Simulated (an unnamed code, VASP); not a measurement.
# ZnO (P6_3mc): VASP beside the unnamed code, part 2 of 2

One calculation is typed for both programs; each brings its own data sets. How far apart do they land? The cell is taken from a series of runs on this material, whose earlier steps may have relaxed, scaled, displaced or heated it; both programs get it as it stands.

VASP 6.6.1 and the unnamed code.

So far: The structure; the unnamed code: single point, PBE0 form with 35 % exact exchange.

### 3. VASP: single point, PBE0 form with 35 % exact exchange

Level of this step: PBE0 form with an exact-exchange share of 0.35; plane waves and PAW (Zn, O) (VASP).

The same cell, functional and mesh now go to VASP, with its own data sets.

Lines of VASP's logs that name or quote its potential files are left out.

The run reads the wave functions of an earlier VASP run, which isn't shown here.

The input, INCAR:

```
SYSTEM = ZnO
PREC = Accurate
ENCUT = 520
EDIFF = 1E-06
NELM = 100
ISMEAR = 0
SIGMA = 0.01
LREAL = .FALSE.
ALGO = Normal
LHFCALC = .TRUE.
AEXX = 0.35
GGA = PE
LASPH = .TRUE.
NBANDS = 89
PRECFOCK = Fast
LORBIT = 11
LWAVE = .FALSE.
LCHARG = .FALSE.
ISIF = 2
```

The input, POSCAR:

```
ZnO
1.0
   -4.8456914250      2.7976612500      5.2140440500
    4.8456914250     -2.7976612500      5.2140440500
    1.6152304750      2.7976612500     -5.2140440500
Zn O
8 8
Direct
    0.4169900000      0.0836500000      0.0000000000
    0.4169900000      0.5836600000      0.5000000000
    0.9169900000      0.0836500000      0.5000000000
    0.9169900000      0.5836600000      0.0000000000
    0.3336600000      0.1669900000      0.5000000000
    0.3336500000      0.6669900000      0.0000000000
    0.8336600000      0.1669900000      0.0000000000
    0.8336600000      0.6669900000      0.5000000000
    0.1065000000      0.2731700000      0.5000000000
    0.1065000000      0.7731700000      0.0000000000
    0.6065000000      0.2731700000      0.0000000000
    0.6065000000      0.7731700000      0.5000000000
    0.0231700000      0.3565000000      0.0000000000
    0.0231700000      0.8565000000      0.5000000000
    0.5231700000      0.3565000000      0.5000000000
    0.5231700000      0.8565000000      0.0000000000
```

The input, KPOINTS:

```
Automatic mesh
0
Gamma
2 2 2
0 0 0
```

The projector-augmented-wave data sets are Zn and O (PBE family, release 64).

On the command line:

```console
$ export OMP_NUM_THREADS=3
$ mpirun -np 1 vasp_std
```

Numbers of over 12 decimals in the logs are rounded to 6 here.

The log of the run:

```text
[banner, memory and clock lines left out]
running    1 mpi-ranks, on    1 nodes
 distrk:  each k-point on    1 cores,    1 groups
 distr:  one band on    1 cores,    1 groups
 Offloading initialized ...    1 GPUs detected
 POSCAR found type information on POSCAR ZnO
 POSCAR found :  2 types and      16 ions
 LDA part: xc-table for (Slater+PW92), standard interpolation
 found WAVECAR, reading the header
 POSCAR, INCAR and KPOINTS ok, starting setup
 FFT: planning ... GRIDC
 FFT: planning ... GRID_SOFT
 FFT: planning ... GRID
 reading WAVECAR
 the WAVECAR file was read successfully
 initial charge from wavefunction
 entering main loop
       N       E                     dE             d eps       ncg     rms          rms(c)
DAV:   1    -0.105819745253E+03   -0.10582E+03   -0.81133E+00  1760   0.566E+01    0.601E+00
DAV:   2    -0.105918439762E+03   -0.98695E-01   -0.40298E+00  1670   0.164E+01    0.238E+00
DAV:   3    -0.105914280327E+03    0.41594E-02   -0.40891E-01  1806   0.615E+00    0.122E+00
DAV:   4    -0.105918940701E+03   -0.46604E-02   -0.69197E-02  1608   0.123E+00    0.706E-01
DAV:   5    -0.105916837321E+03    0.21034E-02   -0.27042E-03  1747   0.489E-01    0.420E-01
DAV:   6    -0.105915953567E+03    0.88375E-03   -0.81173E-04  1794   0.223E-01    0.248E-01
DAV:   7    -0.105915686918E+03    0.26665E-03   -0.25271E-04  1570   0.830E-02    0.146E-01
DAV:   8    -0.105915599772E+03    0.87146E-04   -0.60784E-05  1490   0.419E-02    0.847E-02
DAV:   9    -0.105915569539E+03    0.30232E-04   -0.13363E-05  1402   0.199E-02    0.497E-02
DAV:  10    -0.105915558790E+03    0.10749E-04   -0.62820E-06  1409   0.128E-02    0.293E-02
DAV:  11    -0.105915554684E+03    0.41056E-05   -0.19446E-06  1047   0.773E-03    0.174E-02
DAV:  12    -0.105915552876E+03    0.18087E-05   -0.67795E-07   909   0.664E-03    0.105E-02
DAV:  13    -0.105915551988E+03    0.88806E-06   -0.43856E-07   738   0.627E-03
   1 F= -.10591555E+03 E0= -.10591555E+03  d E =-.124537E-20
```

From OUTCAR (step 3):

```text
ion  position               nearest neighbor table
   1  0.417  0.084  0.000-  16 1.97  15 1.97  14 1.97  11 1.98
   2  0.417  0.584  0.500-  16 1.97  13 1.97  15 1.97  12 1.98
   3  0.917  0.084  0.500-  14 1.97  13 1.97  16 1.97   9 1.98
   4  0.917  0.584  0.000-  14 1.97  15 1.97  13 1.97  10 1.98
   5  0.334  0.167  0.500-  10 1.97  11 1.97   9 1.97  15 1.98
   6  0.334  0.667  0.000-  10 1.97   9 1.97  12 1.97  16 1.98
   7  0.834  0.167  0.000-  12 1.97   9 1.97  11 1.97  13 1.98
   8  0.834  0.667  0.500-  11 1.97  10 1.97  12 1.97  14 1.98
   9  0.106  0.273  0.500-   7 1.97   6 1.97   5 1.97   3 1.98
  10  0.106  0.773  0.000-   6 1.97   5 1.97   8 1.97   4 1.98
  11  0.606  0.273  0.000-   8 1.97   5 1.97   7 1.97   1 1.98
  12  0.606  0.773  0.500-   7 1.97   6 1.97   8 1.97   2 1.98
  13  0.023  0.356  0.000-   2 1.97   3 1.97   4 1.97   7 1.98
  14  0.023  0.856  0.500-   3 1.97   4 1.97   1 1.97   8 1.98
  15  0.523  0.356  0.500-   4 1.97   1 1.97   2 1.97   5 1.98
  16  0.523  0.856  0.000-   1 1.97   2 1.97   3 1.97   6 1.98

  LATTYP: Found a face centered orthorhombic cell.
 ALAT       =     6.4609219024
 B/A-ratio  =     1.6140247874
 C/A-ratio  =     1.7320508071

 Subroutine GETGRP returns: Found  1 space group operations
 (whereof  1 operations were pure point group operations)

The static configuration has the point symmetry C_1 .

 Found      8 irreducible k-points:

   k-points           NKPTS =      8   k-points in BZ     NKDIM =      8   number of bands    NBANDS=     89

   dimension x,y,z NGX =    60 NGY =   60 NGZ =   48
   dimension x,y,z NGXF=   120 NGYF=  120 NGZF=   96

   ENCUT  =  520.0 eV  38.22 Ry    6.18 a.u.  14.22 14.22 11.40*2*pi/ulx,y,z

   NELECT =     144.0000    total number of electrons

 k-points in reciprocal lattice and weights: Automatic mesh
   0.00000000  0.00000000  0.00000000       0.125
   0.50000000  0.00000000  0.00000000       0.125
   0.50000000  0.00000000  0.50000000       0.125
   0.00000000  0.50000000  0.50000000       0.125
   0.00000000  0.50000000  0.00000000       0.125
   0.50000000  0.50000000  0.00000000       0.125
   0.00000000  0.00000000  0.50000000       0.125
   0.50000000  0.50000000  0.50000000       0.125

  exchange ACFDT corr.  =         0.00000000  see jH, gK, PRB 81, 115126

 average (electrostatic) potential at core
       1 -24.6350       2 -24.6350       3 -24.6350       4 -24.6350       5 -24.6350
       6 -24.6350       7 -24.6349       8 -24.6351       9 -63.7242      10 -63.7245
      11 -63.7242      12 -63.7243      13 -63.7244      14 -63.7245      15 -63.7243
      16 -63.7244

 E-fermi :  -1.0080

 k-point     1 :       0.0000    0.0000    0.0000
  band No.  band energies     occupation
    ...
     68      -1.9536      2.00000
     69      -1.9525      2.00000
     70      -1.1484      2.00000
     71      -1.0769      2.00000
     72      -1.0719      2.00000
     73       3.2283      0.00000
     74       8.0938      0.00000
     75       8.2862      0.00000
     76       8.2862      0.00000
     77       8.2862      0.00000
    ...

 k-point     2 :       0.5000    0.0000    0.0000
  band No.  band energies     occupation
    ...
     68      -2.2733      2.00000
     69      -1.7824      2.00000
     70      -1.7824      2.00000
     71      -1.6815      2.00000
     72      -1.6814      2.00000
     73       6.2069      0.00000
     74       6.2069      0.00000
     75       8.7718      0.00000
     76       8.7718      0.00000
     77       9.0198      0.00000
    ...

 k-point     3 :       0.5000    0.0000    0.5000
  band No.  band energies     occupation
    ...
     68      -2.2733      2.00000
     69      -1.7825      2.00000
     70      -1.7824      2.00000
     71      -1.6815      2.00000
     72      -1.6814      2.00000
     73       6.2069      0.00000
     74       6.2070      0.00000
     75       8.7718      0.00000
     76       8.7718      0.00000
     77       9.0198      0.00000
    ...

  Total        1.6633560      1.6692399      0.8437205      0.0050856      0.0125623      0.0075743
  in kB       14.1384395     14.1884524      7.1715806      0.0432272      0.1067791      0.0643808
  external PRESSURE =      11.8328242 kB  Pullay stress =       0.0000000 kB

  energy-cutoff  :      520.00
  volume of cell :      188.49
      direct lattice vectors                 reciprocal lattice vectors
    -4.845691425  2.797661250  5.214044050     0.000000000  0.178720708  0.095894855
     4.845691425 -2.797661250  5.214044050     0.154776674  0.089360354  0.095894855
     1.615230475  2.797661250 -5.214044050     0.154776674  0.268081062  0.000000000

 POSITION                                       TOTAL-FORCE (eV/Angst)
 -----------------------------------------------------------------------------------
     -1.61526      0.93257      2.61036        -0.000219      0.000195     -0.012848
      1.61525      0.93254      2.61041        -0.000768      0.000364     -0.013509
     -3.23049      3.73023      2.61036        -0.000184      0.000064     -0.012904
     -1.61521      0.93254      7.82446        -0.000803      0.000273     -0.013581
     -0.00002      1.86512      0.00339         0.000915     -0.000271     -0.013465
      1.61526     -0.93257      5.21738        -0.000014     -0.000084     -0.013027
     -3.23048      1.86512      5.21743         0.000743     -0.000296     -0.013516
     -0.00002      1.86512      5.21743         0.000613     -0.000570     -0.013582
      1.61525      0.93254     -0.62741        -0.004996      0.003098      0.013087
      3.23048     -1.86512      4.58664        -0.004676      0.002864      0.013284
     -1.61521      0.93254      4.58664        -0.005023      0.003059      0.013108
      1.61525      0.93254      4.58664        -0.005031      0.003015      0.013430
      1.61521     -0.93254      1.97962         0.005020     -0.003073      0.013575
      4.84568     -0.93254      1.97962         0.004698     -0.002787      0.013350
     -0.00002      1.86512      1.97962         0.004986     -0.003053      0.013529
      1.61521     -0.93254      7.19366         0.004739     -0.002800      0.013070
 -----------------------------------------------------------------------------------
    total drift:                                0.000191      0.000460     -0.002310

  FREE ENERGIE OF THE ION-ELECTRON SYSTEM (eV)
  ---------------------------------------------------
  free  energy   TOTEN  =      -105.9155519877 eV

  energy  without entropy=     -105.9155519877  energy(sigma->0) =     -105.91555199

 total charge
# of ion       s       p       d       tot
------------------------------------------
    1        0.416   0.489   9.953  10.859
    2        0.416   0.489   9.953  10.859
    3        0.416   0.489   9.953  10.859
    4        0.416   0.489   9.953  10.859
    5        0.416   0.489   9.953  10.859
    6        0.416   0.489   9.953  10.859
    7        0.416   0.489   9.953  10.859
    8        0.416   0.489   9.953  10.859
    9        1.550   3.521   0.000   5.071
   10        1.550   3.521   0.000   5.071
   11        1.550   3.521   0.000   5.071
   12        1.550   3.521   0.000   5.071
   13        1.550   3.521   0.000   5.071
   14        1.550   3.521   0.000   5.071
   15        1.550   3.521   0.000   5.071
   16        1.550   3.521   0.000   5.071
--------------------------------------------------
tot         15.726  32.081  79.628 127.434

[... 3 further parts left out ...]
```

The k-mesh is coarse for unscreened exact exchange, which converges slowly with it.

### 4. Comparison

Known differences besides the potentials themselves: exact exchange at q = 0 is treated differently, which shows on coarse meshes; VASP keeps PBE cores, the unnamed code makes them for the functional; fixed occupations in the unnamed code, narrow Gaussian smearing in VASP; the cutoff is 420 eV in the unnamed code and 520 eV in VASP; VASP takes a coarser grid for exact exchange (PRECFOCK = Fast). Total energies have different zeros and are not compared.

Compared:

```csv
quantity,unnamed code,VASP,difference
gap on the k mesh (eV),4.295,4.300,-0.005
```

The largest component of a force difference here is 2 meV/Å. A gap on the mesh is an upper bound, since the band edges may lie between its points.

### 5. What came out

| Item | Value |
| --- | --- |
| difference in gap on the k mesh (single point, PBE0 form with 35 % exact exchange) | -0.0055 eV |

The difference in gap on the k mesh is -0.0055 eV (single point, PBE0 form with 35 % exact exchange), within the 0.08 eV picked in this series as the mark of a large difference. Such differences can come from data sets, numerical settings and the points named under the comparisons, not from the functional's error against experiment.

[Lines on the potential files, build, host, timing and source positions are cut from VASP's logs without a mark.]

[Logs are printed without paths, hosts, clocks, repeated set-up lines and the standing remarks that a program may print on its own settings, such as how far it seeks lower states.]

[Hosts, paths, dates, database ids (printed as entryN), source tags and the programs' standing remarks are cut or masked in the printed files.]

[VASP runs that did not converge can be left out without a line of their own.]
